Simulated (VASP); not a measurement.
# K2Pt (Fm-3m) in VASP: single point with r2SCAN

Aim: the single point of K2Pt with r2SCAN.

Program: VASP 6.6.1. These are calculated values, not measurements. Logs are shortened: lines on timing, memory, paths and dates and some standing lists are left out, and cuts for length are marked.

## Step 1: Starting point

The structure is cubic, space group Fm-3m (No. 225). The conventional cell has a = 7.563 Å, b = 7.563 Å, c = 7.563 Å, α = 90.00°, β = 90.00°, γ = 90.00°. Around K (site symmetry -43m) lie 4 Pt at 3.27 Å. Pt (site symmetry m-3m) is surrounded by 8 K at 3.27 Å.

The cell comes from a database or a generator and needn't be the stable form of this composition.

## Step 2: Single point, r2SCAN, collinear spin, typed start

Contents of POSCAR:

```
K2Pt
1.0
    0.0000000000      3.7814630000      3.7814630000
    3.7814630000      0.0000000000      3.7814630000
    3.7814630000      3.7814630000      0.0000000000
K Pt
2 1
Direct
    0.7500000000      0.7500000000      0.7500000000
    0.2500000000      0.2500000000      0.2500000000
    0.0000000000      0.0000000000      0.0000000000
```

Contents of INCAR.step1:

```
PREC     = Accurate       # precision mode
ENCUT    = 520            # plane-wave cutoff, eV
ISMEAR   = 0              # smearing method
SIGMA    = 0.1            # smearing width, eV
LREAL    = F              # projectors in reciprocal space
LASPH    = T              # aspherical terms in the spheres
NELM     = 150            # most SCF steps
ISPIN    = 2              # spin polarisation
MAGMOM   = 3 3 3          # initial moments
LMAXMIX  = 4              # l up to which the mixer works
NBANDS   = 25             # bands
GGA      = PE             # functional
ALGO     = Normal         # electronic algorithm
EDIFF    = 1E-4           # SCF threshold, eV
LWAVE    = T              # write WAVECAR
LCHARG   = F              # write CHGCAR
```

Contents of INCAR.step2:

```
PREC     = Accurate       # precision mode
ENCUT    = 520            # plane-wave cutoff, eV
EDIFF    = 1E-6           # SCF threshold, eV
ISMEAR   = 0              # smearing method
SIGMA    = 0.1            # smearing width, eV
LREAL    = F              # projectors in reciprocal space
LASPH    = T              # aspherical terms in the spheres
NELM     = 150            # most SCF steps
ALGO     = Normal         # electronic algorithm
ISIF     = 2              # what is computed and relaxed
LWAVE    = F              # write WAVECAR
LCHARG   = F              # write CHGCAR
ISPIN    = 2              # spin polarisation
MAGMOM   = 3 3 3          # initial moments
LORBIT   = 11             # projections on sites
LMAXMIX  = 4              # l up to which the mixer works
METAGGA  = R2SCAN         # meta-GGA
LMIXTAU  = T            
NBANDS   = 25             # bands
ISTART   = 1
```

Contents of KPOINTS:

```
regular mesh
0
Gamma
  5 5 5
```

Potentials or basis: VASP PAW PBE potentials, release 64 (K_sv, Pt).

Command:

```sh
> cat potpaw_PBE.64/K_sv/POTCAR potpaw_PBE.64/Pt/POTCAR > POTCAR
> cp INCAR.step1 INCAR
> mpirun -np 1 vasp_std > vasp.out
> cp INCAR.step2 INCAR
> mpirun -np 1 vasp_std > vasp.out
```

OUTCAR:

```text
PREC = Accurate
   ENCUT = 520
   EDIFF = 1E-6
   ISMEAR = 0
   LREAL = F
   LASPH = T
   NELM = 150
   ISIF = 2
   ISPIN = 2
   LORBIT = 11
   METAGGA = R2SCAN
   ISTART = 1

 ion  position               nearest neighbor table
   1  0.750  0.750  0.750-   3 3.27   3 3.27   3 3.27   3 3.27   2 3.78   2 3.78   2 3.78   2 3.78
                             2 3.78   2 3.78
   2  0.250  0.250  0.250-   3 3.27   3 3.27   3 3.27   3 3.27   1 3.78   1 3.78   1 3.78   1 3.78
                             1 3.78   1 3.78
   3  0.000  0.000  0.000-   1 3.27   1 3.27   1 3.27   2 3.27   2 3.27   2 3.27   2 3.27   1 3.27

  LATTYP: Found a face centered cubic cell.
 ALAT       =     7.5629260000

  Lattice vectors:

 A1 = (   0.0000000000,   3.7814630000,   3.7814630000)
 A2 = (   3.7814630000,   0.0000000000,   3.7814630000)
 A3 = (   3.7814630000,   3.7814630000,   0.0000000000)

Analysis of symmetry for initial positions (statically):
=====================================================================
 Subroutine PRICEL returns:
 Original cell was already a primitive cell.

 Routine SETGRP: Setting up the symmetry group for a
 face centered cubic supercell.

 Subroutine GETGRP returns: Found 48 space group operations
 (whereof 48 operations were pure point group operations)
 out of a pool of 48 trial point group operations.

The static configuration has the point symmetry O_h .

Analysis of symmetry for dynamics (positions and initial velocities):
=====================================================================
 Subroutine PRICEL returns:
 Original cell was already a primitive cell.

 Routine SETGRP: Setting up the symmetry group for a
 face centered cubic supercell.

 Subroutine GETGRP returns: Found 48 space group operations
 (whereof 48 operations were pure point group operations)
 out of a pool of 48 trial point group operations.

The dynamic configuration has the point symmetry O_h .

Analysis of structural, dynamic, and magnetic symmetry:
=====================================================================
 Subroutine PRICEL returns:
 Original cell was already a primitive cell.

 Routine SETGRP: Setting up the symmetry group for a
 face centered cubic supercell.

 Subroutine GETGRP returns: Found 48 space group operations
 (whereof 48 operations were pure point group operations)
 out of a pool of 48 trial point group operations.

The overall configuration has the point symmetry O_h .

 Subroutine INISYM returns: Found 48 space group operations
 (whereof 48 operations are pure point group operations),
 and found     1 'primitive' translations

----------------------------------------------------------------------------------------

                                     Primitive cell

  volume of cell :     108.1458

  direct lattice vectors                    reciprocal lattice vectors
     0.000000000  3.781463000  3.781463000    -0.132223957  0.132223957  0.132223957
     3.781463000  0.000000000  3.781463000     0.132223957 -0.132223957  0.132223957
     3.781463000  3.781463000  0.000000000     0.132223957  0.132223957 -0.132223957

  length of vectors
     5.347796260  5.347796260  5.347796260     0.229018611  0.229018611  0.229018611

  position of ions in fractional coordinates (direct lattice)
     0.750000000  0.750000000  0.750000000
     0.250000000  0.250000000  0.250000000
     0.000000000  0.000000000  0.000000000

  ion indices of the primitive-cell ions
   primitive index   ion index
                 1           1
                 2           2
                 3           3

----------------------------------------------------------------------------------------

 KPOINTS: regular mesh

Automatic generation of k-mesh.
 Grid dimensions read from file:
 generate k-points for:    5    5    5

 Generating k-lattice:

  Cartesian coordinates                     Fractional coordinates (reciprocal lattice)
    -0.026444791  0.026444791  0.026444791     0.200000000  0.000000000  0.000000000
     0.026444791 -0.026444791  0.026444791     0.000000000  0.200000000  0.000000000
     0.026444791  0.026444791 -0.026444791     0.000000000  0.000000000  0.200000000

  Length of vectors
     0.045803722  0.045803722  0.045803722

  Shift w.r.t. Gamma in fractional coordinates (k-lattice)
     0.000000000  0.000000000  0.000000000

 Subroutine IBZKPT returns following result:
 ===========================================

 Found     10 irreducible k-points:

 Following reciprocal coordinates:
            Coordinates               Weight
  0.000000  0.000000  0.000000      1.000000
  0.200000  0.000000  0.000000      8.000000
  0.400000  0.000000  0.000000      8.000000
  0.200000  0.200000  0.000000      6.000000
  0.400000  0.200000  0.000000     24.000000
 -0.400000  0.200000  0.000000     24.000000
 -0.200000  0.200000  0.000000     12.000000
  0.400000  0.400000  0.000000      6.000000
 -0.400000  0.400000  0.000000     12.000000
 -0.400000  0.400000  0.200000     24.000000
   k-points           NKPTS =     10   k-points in BZ     NKDIM =     10   number of bands    NBANDS=     25
   number of dos      NEDOS =    301   number of ions     NIONS =      3
   total plane-waves  NPLWV =  64000
   dimension x,y,z NGX =    40 NGY =   40 NGZ =   40
   dimension x,y,z NGXF=    80 NGYF=   80 NGZF=   80
   ions per type =               2   1
   NGX,Y,Z   is equivalent  to a cutoff of  12.43, 12.43, 12.43 a.u.
   NGXF,Y,Z  is equivalent  to a cutoff of  24.87, 24.87, 24.87 a.u.
 SYSTEM =  unknown system
   PREC   = accura    normal or accurate (medium, high low for compatibility)
   ISTART =      1    job   : 0-new  1-cont  2-samecut
   ICHARG =      0    charge: 1-file 2-atom 10-const
   ISPIN  =      2    spin polarized calculation?
   LNONCOLLINEAR =      F non collinear calculations
   LSORBIT =      F    spin-orbit coupling
   LASPH  =      T    aspherical Exc in radial PAW
   ENCUT  =  520.0 eV  38.22 Ry    6.18 a.u.   9.94  9.94  9.94*2*pi/ulx,y,z
   NELM   =    150;   NELMIN=  2; NELMDL=  0     # of ELM steps
   EDIFF  = 0.1E-05   stopping-criterion for ELM
   LREAL  =      F    real-space projection
   EDIFFG = 0.1E-04   stopping-criterion for IOM
   NSW    =      0    number of steps for IOM
   IBRION =     -1    ionic relax: 0-MD 1-quasi-New 2-CG
   NFREE  =      0    steps in history (QN), initial steepest desc. (CG)
   ISIF   =      2    stress and relaxation
   ISYM   =      2    0-nonsym 1-usesym 2-fastsym
   POTIM  = 0.5000    time-step for ionic-motion
   TEBEG  =    0.0;   TEEND  =   0.0 temperature during run
   PSTRESS=    0.0 pullay stress
   NELECT =      28.0000    total number of electrons
   NUPDOWN=      -1.0000    fix difference up-down
   EMIN   =  10.00;   EMAX   =-10.00  energy-range for DOS
   EFERMI =   0.00;   METHOD = LEGACY
   ISMEAR =     0;   SIGMA  =   0.10  broadening in eV -4-tet -1-fermi 0-gaus
   EFERMI_NEDOS =   21; number of points for ismear=-14 and -15
   IALGO  =     38    algorithm
   IMIX   =      4    mixing-type and parameters
     AMIX     =   0.40;   BMIX     =  1.00
     AMIX_MAG =   1.60;   BMIX_MAG =  1.00
  volume/ion in A,a.u.               =      36.05       243.27
  Fermi-wavevector in a.u.,A,eV,Ry     =   1.043416  1.971771 14.812904  1.088718
  Thomas-Fermi vector in A             =   2.178125
   LORBIT       =     11    0 simple, 1 ext, 2 COOP (PROOUT), +10 PAW based schemes
   METAGGA = R2SCAN    functional components
   LHFCALC =     F    Hartree Fock is set to
   AEXX    =    0.0000 exact exchange contribution
   IVDW    =     0    specifies the selected vdW correction
   LEPSILON=     F    determine dielectric tensor
   LRPA    =     F    only Hartree local field effects (RPA)
 spin polarized calculation
 Gauss-broadening in eV      SIGMA  =   0.10
  energy-cutoff  :      520.00
  volume of cell :      108.15
 maximum number of plane-waves:      2934
   NGX = 19   NGY = 19   NGZ = 19

 number of electron      28.0000005 magnetization       0.0000000

 number of electron      28.0000005 magnetization      -0.0000000

 Free energy of the ion-electron system (eV)
  ---------------------------------------------------
  ext. energy  EPLUGINS =         0.00000000
  ---------------------------------------------------
  free energy    TOTEN  =       -63.61614930 eV

  energy without entropy =      -63.61614930  energy(sigma->0) =      -63.61614930

 E-fermi :   0.7436     XC(G=0):  -7.9969

 val. band max:        0.2297932560   @ k =   0.4000   0.4000   0.0000
 cond. band min:       1.9799020110   @ k =   0.4000   0.0000   0.0000
 fundamental gap:      1.7501087549
 Fermi energy:         0.7435606008

 spin component 1

 k-point     1 :       0.0000    0.0000    0.0000
  band No.  band energies     occupation
      1     -30.9250      1.00000
      2     -30.8619      1.00000
      3     -13.7537      1.00000
      4     -13.7537      1.00000
      5     -13.7537      1.00000
      6     -13.5416      1.00000
[... 17 lines left out ...]
     24      10.3156      0.00000
     25      10.3157      0.00000
[... 228 lines left out ...]
      2     -30.8874      1.00000
      3     -13.8096      1.00000
      4     -13.7944      1.00000
      5     -13.6929      1.00000
      6     -13.6168      1.00000
[... 17 lines left out ...]
     24       9.1723      0.00000
     25       9.9471      0.00000
 Fermi energy:         0.7435606008

 spin component 2

 k-point     1 :       0.0000    0.0000    0.0000
  band No.  band energies     occupation
      1     -30.9250      1.00000
      2     -30.8619      1.00000
      3     -13.7537      1.00000
      4     -13.7537      1.00000
      5     -13.7537      1.00000
      6     -13.5416      1.00000
[... 17 lines left out ...]
     24      10.3157      0.00000
     25      10.3157      0.00000
[... 229 lines left out ...]
      3     -13.8096      1.00000
      4     -13.7944      1.00000
      5     -13.6929      1.00000
      6     -13.6168      1.00000
[... 17 lines left out ...]
     24       9.1724      0.00000
     25       9.9471      0.00000

------------------------ aborting loop because EDIFF is reached ----------------------------------------

  FORCE on cell =-STRESS in cart. coord.  units (eV):
  Direction    XX          YY          ZZ          XY          YZ          ZX
  --------------------------------------------------------------------------------------
  -------------------------------------------------------------------------------------
  Total       -0.0374195     -0.0374195     -0.0374195     -0.0000000      0.0000000     -0.0000000
  in kB       -0.5543684     -0.5543684     -0.5543684     -0.0000000      0.0000000     -0.0000000
  external PRESSURE =      -0.5543684 kB  Pullay stress =       0.0000000 kB

 VOLUME and BASIS-vectors are now :
 -----------------------------------------------------------------------------
  energy-cutoff  :      520.00
  volume of cell :      108.15
      direct lattice vectors                 reciprocal lattice vectors
     0.000000000  3.781463000  3.781463000    -0.132223957  0.132223957  0.132223957
     3.781463000  0.000000000  3.781463000     0.132223957 -0.132223957  0.132223957
     3.781463000  3.781463000  0.000000000     0.132223957  0.132223957 -0.132223957

 POSITION                                       TOTAL-FORCE (eV/Angst)
 -----------------------------------------------------------------------------------
      5.67219      5.67219      5.67219         0.000000      0.000000      0.000000
      1.89073      1.89073      1.89073        -0.000000     -0.000000     -0.000000
      0.00000      0.00000      0.00000        -0.000000      0.000000     -0.000000
 -----------------------------------------------------------------------------------
    total drift:                               -0.000000     -0.000000      0.000000

  FREE ENERGIE OF THE ION-ELECTRON SYSTEM (eV)
  ---------------------------------------------------
  free  energy   TOTEN  =       -63.6161493011 eV

  energy  without entropy=      -63.6161493011  energy(sigma->0) =      -63.61614930

 total charge

# of ion       s       p       d       tot
------------------------------------------
    1        1.969   5.668   0.042   7.679
    2        1.969   5.668   0.042   7.679
    3        0.834   0.009   8.391   9.233
--------------------------------------------------
tot          4.772  11.345   8.475  24.592

 magnetization (x)

# of ion       s       p       d       tot
------------------------------------------
    1       -0.000  -0.000  -0.000  -0.000
    2       -0.000  -0.000  -0.000  -0.000
    3        0.000  -0.000   0.000   0.000
--------------------------------------------------
tot          0.000  -0.000   0.000   0.000
```

Run time: 4 min. Hardware: 1 thread of AMD EPYC 7R13 (Zen 3), shared host; peak memory 0.3 GiB.

What came out:

| Quantity | Value |
| --- | --- |
| Free energy | -63.6161 eV |
| Pressure | -0.1 GPa |
| Band gap on the k mesh | 1.75 eV, indirect (least direct gap 1.79 eV) |
| Net moment | 0.00 μB per cell |
| Valence electrons inside the program's atomic spheres | K 7.68; Pt 9.23 |

Caveat: the PAW data sets were made with another functional, which shifts forces and pressure a little; spin-orbit coupling is left out, which moves the levels of the heavy elements; an odd mesh through Γ misses points on the zone boundary, where band edges often lie.
